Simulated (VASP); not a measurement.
# TiW (Cmmm) in VASP: a series of runs

TiW is run at these levels: PBEsol; tasks: single point.

Everything below comes from runs of VASP 6.6.1. Logs are shortened: lines on timing, memory, paths and dates and some standing lists are left out, and cuts for length are marked.

### Step 1. The cell of the first run

Symmetry: Cmmm, No. 65, orthorhombic system. The conventional cell has a = 3.187 Å, b = 4.509 Å, c = 4.468 Å, α = 90.00°, β = 90.00°, γ = 90.00°. Within 3.6 Å of Ti (site symmetry mmm) lie 8 W at 2.74 to 3.17 Å and 6 Ti at 2.76 to 3.19 Å. W (site symmetry mmm) has 8 Ti at 2.74 to 3.17 Å and 6 W at 2.76 to 3.19 Å within 3.6 Å.

### Step 2. Single point, PBEsol, collinear spin, ferromagnetic start

The input, INCAR:

```
PREC     = Accurate       # precision mode
ENCUT    = 520            # plane-wave cutoff, eV
EDIFF    = 1E-6           # SCF threshold, eV
ISMEAR   = -1             # smearing method
SIGMA    = 0.08           # smearing width, eV
LREAL    = F              # projectors in reciprocal space
LASPH    = T              # aspherical terms in the spheres
NELM     = 150            # most SCF steps
ALGO     = Normal         # electronic algorithm
ISIF     = 2              # what is computed and relaxed
LWAVE    = F              # write WAVECAR
LCHARG   = T              # write CHGCAR
ISPIN    = 2              # spin polarisation
MAGMOM   = 0.9 0.9        # initial moments
LORBIT   = 11             # projections on sites
NUPDOWN  = 1.8            # fixed moment
LMAXMIX  = 4              # l up to which the mixer works
GGA      = PS             # functional
LELF     = T              # ELF
LVHAR    = T            
NBANDS   = 24             # bands
```

The input, KPOINTS:

```
Automatic mesh
0
Gamma
  15 15 9
```

The input, POSCAR:

```
TiW
1.0
    1.5937252200     -2.2546343387      0.0000000000
    1.5937252200      2.2546343387      0.0000000000
    0.0000000000      0.0000000000      4.4681168022
Ti W
1 1
Direct
    0.0000000000      0.0000000000      0.0000000000
    0.5000000000      0.5000000000      0.5000000000
```

Potentials or basis: VASP PAW PBE potentials, release 64 (Ti_sv, W_sv).

Launch:

```
$ cat potpaw_PBE.64/Ti_sv/POTCAR potpaw_PBE.64/W_sv/POTCAR > POTCAR
$ mpirun -np 1 vasp_std > vasp.out
```

OUTCAR:

```text
PREC = Accurate
   ENCUT = 520
   EDIFF = 1E-6
   ISMEAR = -1
   LREAL = F
   LASPH = T
   NELM = 150
   ISIF = 2
   ISPIN = 2
   LORBIT = 11
   NUPDOWN = 1.8
   GGA = PS

 ion  position               nearest neighbor table
   1  0.000  0.000  0.000-   2 2.74   2 2.74   2 2.74   2 2.74   2 3.17   2 3.17   2 3.17   2 3.17

   2  0.500  0.500  0.500-   1 2.74   1 2.74   1 2.74   1 2.74   1 3.17   1 3.17   1 3.17   1 3.17

  LATTYP: Found a base centered orthorhombic cell.
 ALAT       =     3.1874504400
 B/A-ratio  =     1.4146945222
 C/A-ratio  =     1.4017839293

  Lattice vectors:

 A1 = (   1.5937252200,  -2.2546343387,   0.0000000000)
 A2 = (   1.5937252200,   2.2546343387,   0.0000000000)
 A3 = (   0.0000000000,   0.0000000000,   4.4681168022)

Analysis of symmetry for initial positions (statically):
=====================================================================
 Subroutine PRICEL returns:
 Original cell was already a primitive cell.

 Routine SETGRP: Setting up the symmetry group for a
 base centered orthorhombic supercell.

 Subroutine GETGRP returns: Found  8 space group operations
 (whereof  8 operations were pure point group operations)
 out of a pool of  8 trial point group operations.

The static configuration has the point symmetry D_2h.

Analysis of symmetry for dynamics (positions and initial velocities):
=====================================================================
 Subroutine PRICEL returns:
 Original cell was already a primitive cell.

 Routine SETGRP: Setting up the symmetry group for a
 base centered orthorhombic supercell.

 Subroutine GETGRP returns: Found  8 space group operations
 (whereof  8 operations were pure point group operations)
 out of a pool of  8 trial point group operations.

The dynamic configuration has the point symmetry D_2h.

Analysis of structural, dynamic, and magnetic symmetry:
=====================================================================
 Subroutine PRICEL returns:
 Original cell was already a primitive cell.

 Routine SETGRP: Setting up the symmetry group for a
 base centered orthorhombic supercell.

 Subroutine GETGRP returns: Found  8 space group operations
 (whereof  8 operations were pure point group operations)
 out of a pool of  8 trial point group operations.

The overall configuration has the point symmetry D_2h.
[... 115 lines left out ...]
   EFERMI_NEDOS =   21; number of points for ismear=-14 and -15
   IALGO  =     38    algorithm
   IMIX   =      4    mixing-type and parameters
     AMIX     =   0.40;   BMIX     =  1.00
     AMIX_MAG =   1.60;   BMIX_MAG =  1.00
  volume/ion in A,a.u.               =      16.06       108.35
  Fermi-wavevector in a.u.,A,eV,Ry     =   1.525871  2.883479 31.678219  2.328283
  Thomas-Fermi vector in A             =   2.633982
   LORBIT       =     11    0 simple, 1 ext, 2 COOP (PROOUT), +10 PAW based schemes
   GGA     = PS    functional components
   LHFCALC =     F    Hartree Fock is set to
   AEXX    =    0.0000 exact exchange contribution
   IVDW    =     0    specifies the selected vdW correction
   LEPSILON=     F    determine dielectric tensor
   LRPA    =     F    only Hartree local field effects (RPA)
 spin polarized calculation
  energy-cutoff  :      520.00
  volume of cell :       32.11
 maximum number of plane-waves:       878
 NGX is ok and might be reduce to    24
   NGX = 11   NGY = 11   NGZ = 17

 number of electron      25.9999999 magnetization       1.8000000

 Free energy of the ion-electron system (eV)
  ---------------------------------------------------
  ext. energy  EPLUGINS =         0.00000000
  ---------------------------------------------------
  free energy    TOTEN  =       -21.86657014 eV

  energy without entropy =      -21.83163120  energy(sigma->0) =      -21.84910067

 E-fermi :   9.2279     XC(G=0): -12.8419

 val. band max:       10.3340232792   @ k =  -0.3333   0.2667   0.0000
 cond. band min:       9.2282577177   @ k =  -0.4667   0.2667   0.3333
 fundamental gap:     -1.1057655615
 Fermi energy:        10.3363155105

 spin component 1

 k-point     1 :       0.0000    0.0000    0.0000
  band No.  band energies     occupation
      1     -63.8546      1.00000
      2     -46.8166      1.00000
      3     -28.2020      1.00000
      4     -27.7507      1.00000
      5     -27.4995      1.00000
      6     -23.1068      1.00000
[... 637 lines left out ...]
     23      22.6179      0.00000
     24      26.6546      0.00000

 [... further k-points ...]

 spin component 2

 k-point     1 :       0.0000    0.0000    0.0000
  band No.  band energies     occupation
      1     -63.7177      1.00000
      2     -45.9905      1.00000
      3     -27.9924      1.00000
      4     -27.5683      1.00000
      5     -27.3577      1.00000
      6     -22.3278      1.00000
[... 637 lines left out ...]
     23      23.2797      0.00000
     24      27.1920      0.00000

 [... further k-points ...]

------------------------ aborting loop because EDIFF is reached ----------------------------------------

  FORCE on cell =-STRESS in cart. coord.  units (eV):
  Direction    XX          YY          ZZ          XY          YZ          ZX
  --------------------------------------------------------------------------------------
  -------------------------------------------------------------------------------------
  Total       -0.1596661     -0.9985639      0.5085802     -0.0000000      0.0000000      0.0000000
  in kB       -7.9667137    -49.8244352     25.3761623     -0.0000000      0.0000000      0.0000000
  external PRESSURE =     -10.8049955 kB  Pullay stress =       0.0000000 kB

 VOLUME and BASIS-vectors are now :
 -----------------------------------------------------------------------------
  energy-cutoff  :      520.00
  volume of cell :       32.11
      direct lattice vectors                 reciprocal lattice vectors
     1.593725220 -2.254634339  0.000000000     0.313730368 -0.221765451  0.000000000
     1.593725220  2.254634339  0.000000000     0.313730368  0.221765451  0.000000000
     0.000000000  0.000000000  4.468116802     0.000000000  0.000000000  0.223807936

 POSITION                                       TOTAL-FORCE (eV/Angst)
 -----------------------------------------------------------------------------------
      0.00000      0.00000      0.00000        -0.000000      0.000000      0.000000
      1.59373      0.00000      2.23406         0.000000      0.000000      0.000000
 -----------------------------------------------------------------------------------
    total drift:                                0.000000      0.000000     -0.000000

  FREE ENERGIE OF THE ION-ELECTRON SYSTEM (eV)
  ---------------------------------------------------
  free  energy   TOTEN  =       -21.8665701395 eV

  energy  without entropy=      -21.8316312039  energy(sigma->0) =      -21.84910067

 total charge

# of ion       s       p       d       tot
------------------------------------------
    1        2.240   6.171   1.970  10.381
    2        2.422   6.270   3.369  12.061
--------------------------------------------------
tot          4.662  12.441   5.339  22.442

 magnetization (x)

# of ion       s       p       d       tot
------------------------------------------
    1        0.018   0.071   0.872   0.961
    2        0.001   0.072   0.265   0.339
--------------------------------------------------
tot          0.019   0.143   1.137   1.299
```

stdout:

```text
POSCAR found type information on POSCAR TiW
 POSCAR found :  2 types and       2 ions
 scaLAPACK will be used
 -----------------------------------------------------------------------------
|                                                                             |
|                                                                             |
|     You enforced a specific xc type in the INCAR file but a different       |
|     I HOPE YOU KNOW WHAT YOU ARE DOING!                                     |
|                                                                             |
 -----------------------------------------------------------------------------

 LDA part: xc-table for (Slater+PW92), standard interpolation
 POSCAR, INCAR and KPOINTS ok, starting setup
 FFT: planning ... GRIDC
 FFT: planning ... GRID_SOFT
 FFT: planning ... GRID
 WAVECAR not read
 entering main loop
```

Wall time 2.7 min (1 thread of Intel Xeon 6975P-C (Granite Rapids), shared host); peak memory 0.46 GiB.

What came out:

```
Free energy                                           : -21.8666 eV
Pressure                                              : -1.1 GPa
Net moment                                            : 1.80 μB per cell
Site moments                                          : Ti +0.96; W +0.34 μB
Valence electrons inside the program's atomic spheres : Ti 10.38; W 12.06
```

Stress tensor (GPa, compression positive):
```
-0.80  0.00  0.00
 0.00 -4.98  0.00
 0.00  0.00  2.54
```

Caveat: the PAW data sets were made with another functional, which shifts forces and pressure a little; spin-orbit coupling is left out, which moves the levels of the heavy elements; the total moment is fixed, so each spin has its own Fermi level.

### Step 3. Single point, PBEsol, collinear spin, ferromagnetic start

The input, INCAR:

```
SYSTEM = TiW
PREC = Accurate ; ENCUT = 520
EDIFF = 1E-6 ; ISMEAR = -1
SIGMA = 0.08 ; LREAL = .FALSE.
LASPH = .TRUE. ; NELM = 150
ALGO = Normal ; ISIF = 2
LWAVE = .FALSE. ; LCHARG = .FALSE.
ISPIN = 2 ; MAGMOM = 1.6 1.6
LORBIT = 11 ; NUPDOWN = 3.2
LMAXMIX = 4 ; GGA = PS
NBANDS = 24
```

The input, KPOINTS:

```
regular mesh
0
G
  15 15 9
  0 0 0
```

POSCAR is that of step 2.

Potentials or basis: VASP PAW PBE potentials, release 64 (Ti_sv, W_sv).

Launch:

```
$ cat potpaw_PBE.64/Ti_sv/POTCAR potpaw_PBE.64/W_sv/POTCAR > POTCAR
$ mpirun -np 1 vasp_std > vasp.out
```

OUTCAR:

```text
SYSTEM = TiW
   PREC = Accurate
   ENCUT = 520
   EDIFF = 1E-6
   ISMEAR = -1
   LREAL = .FALSE.
   LASPH = .TRUE.
   NELM = 150
   ISIF = 2
   ISPIN = 2
   LORBIT = 11
   NUPDOWN = 3.2
   GGA = PS

 ion  position               nearest neighbor table
   1  0.000  0.000  0.000-   2 2.74   2 2.74   2 2.74   2 2.74   2 3.17   2 3.17   2 3.17   2 3.17

   2  0.500  0.500  0.500-   1 2.74   1 2.74   1 2.74   1 2.74   1 3.17   1 3.17   1 3.17   1 3.17

  LATTYP: Found a base centered orthorhombic cell.
 ALAT       =     3.1874504400
 B/A-ratio  =     1.4146945222
 C/A-ratio  =     1.4017839293

  Lattice vectors:

 A1 = (   1.5937252200,  -2.2546343387,   0.0000000000)
 A2 = (   1.5937252200,   2.2546343387,   0.0000000000)
 A3 = (   0.0000000000,   0.0000000000,   4.4681168022)

Analysis of symmetry for initial positions (statically):
=====================================================================
 Subroutine PRICEL returns:
 Original cell was already a primitive cell.

 Routine SETGRP: Setting up the symmetry group for a
[... 1488 lines left out ...]
     23      23.6063      0.00000
     24      27.4404      0.00000

 [... further k-points ...]

------------------------ aborting loop because EDIFF is reached ----------------------------------------

  FORCE on cell =-STRESS in cart. coord.  units (eV):
  Direction    XX          YY          ZZ          XY          YZ          ZX
  --------------------------------------------------------------------------------------
  -------------------------------------------------------------------------------------
  Total        1.3824341      0.3220709      2.7258124     -0.0000000      0.0000000      0.0000000
  in kB       68.9780554     16.0700791    136.0073794     -0.0000000      0.0000000      0.0000000
  external PRESSURE =      73.6851713 kB  Pullay stress =       0.0000000 kB

 VOLUME and BASIS-vectors are now :
 -----------------------------------------------------------------------------
  energy-cutoff  :      520.00
  volume of cell :       32.11
      direct lattice vectors                 reciprocal lattice vectors
     1.593725220 -2.254634339  0.000000000     0.313730368 -0.221765451  0.000000000
     1.593725220  2.254634339  0.000000000     0.313730368  0.221765451  0.000000000
     0.000000000  0.000000000  4.468116802     0.000000000  0.000000000  0.223807936

 POSITION                                       TOTAL-FORCE (eV/Angst)
 -----------------------------------------------------------------------------------
      0.00000      0.00000      0.00000        -0.000000      0.000000      0.000000
      1.59373      0.00000      2.23406         0.000000      0.000000      0.000000
 -----------------------------------------------------------------------------------
    total drift:                                0.000000      0.000000     -0.000000

  FREE ENERGIE OF THE ION-ELECTRON SYSTEM (eV)
  ---------------------------------------------------
  free  energy   TOTEN  =       -20.5914205436 eV

  energy  without entropy=      -20.5455754368  energy(sigma->0) =      -20.56849799

 total charge

# of ion       s       p       d       tot
------------------------------------------
    1        2.238   6.159   2.029  10.425
    2        2.426   6.253   3.400  12.079
--------------------------------------------------
tot          4.664  12.411   5.429  22.504

 magnetization (x)

# of ion       s       p       d       tot
------------------------------------------
    1        0.026   0.103   1.307   1.436
    2        0.011   0.126   0.776   0.912
--------------------------------------------------
tot          0.036   0.229   2.083   2.348
```

OSZICAR:

```text
N       E                     dE             d eps       ncg     rms          rms(c)
DAV:   1     0.281537716785E+03    0.28154E+03   -0.13634E+04 30840   0.129E+03
DAV:   2    -0.771167567412E+01   -0.28925E+03   -0.27821E+03 32976   0.405E+02
DAV:   3    -0.212698814960E+02   -0.13558E+02   -0.13334E+02 41080   0.870E+01
DAV:   4    -0.215722642935E+02   -0.30238E+00   -0.30191E+00 34480   0.115E+01
DAV:   5    -0.215795957930E+02   -0.73315E-02   -0.73312E-02 36472   0.158E+00    0.210E+01
DAV:   6    -0.207819181092E+02    0.79768E+00   -0.28592E+00 34776   0.161E+01    0.977E+00
DAV:   7    -0.207763753681E+02    0.55427E-02   -0.27044E+00 36736   0.992E+00    0.464E+00
DAV:   8    -0.205916531543E+02    0.18472E+00   -0.75827E-01 36640   0.608E+00    0.155E+00
DAV:   9    -0.205903235120E+02    0.13296E-02   -0.45473E-02 32608   0.170E+00    0.883E-01
DAV:  10    -0.205907034074E+02   -0.37990E-03   -0.30180E-03 36144   0.419E-01    0.464E-01
DAV:  11    -0.205913362149E+02   -0.63281E-03   -0.32228E-03 31928   0.490E-01    0.970E-02
DAV:  12    -0.205914001163E+02   -0.63901E-04   -0.38779E-04 44472   0.149E-01    0.593E-02
DAV:  13    -0.205914203147E+02   -0.20198E-04   -0.42879E-05 32864   0.445E-02    0.226E-02
DAV:  14    -0.205914223314E+02   -0.20167E-05   -0.48738E-06 36320   0.137E-02    0.940E-03
DAV:  15    -0.205914208097E+02    0.15217E-05   -0.19876E-06 30328   0.100E-02    0.347E-03
DAV:  16    -0.205914205436E+02    0.26607E-06   -0.16211E-07 16720   0.319E-03
   1 F= -.20591421E+02 E0= -.20568498E+02  d E =-.458451E-01  mag=     3.2000
```

stdout:

```text
POSCAR found type information on POSCAR TiW
 POSCAR found :  2 types and       2 ions
 scaLAPACK will be used
 -----------------------------------------------------------------------------
|                                                                             |
|                                                                             |
|     You enforced a specific xc type in the INCAR file but a different       |
|     I HOPE YOU KNOW WHAT YOU ARE DOING!                                     |
|                                                                             |
 -----------------------------------------------------------------------------

 LDA part: xc-table for (Slater+PW92), standard interpolation
 POSCAR, INCAR and KPOINTS ok, starting setup
 FFT: planning ... GRIDC
 FFT: planning ... GRID_SOFT
 FFT: planning ... GRID
 WAVECAR not read
 entering main loop
```

It took 4.4 min on 1 thread of Intel Xeon 6975P-C (Granite Rapids), shared host; peak memory 0.46 GiB.

What came out:

```
Free energy                                           : -20.5914 eV
Pressure                                              : 7.4 GPa
Net moment                                            : 3.20 μB per cell
Site moments                                          : Ti +1.44; W +0.91 μB
Valence electrons inside the program's atomic spheres : Ti 10.43; W 12.08
```

Caveat: the PAW data sets were made with another functional, which shifts forces and pressure a little; spin-orbit coupling is left out, which moves the levels of the heavy elements; the total moment is fixed, so each spin has its own Fermi level.
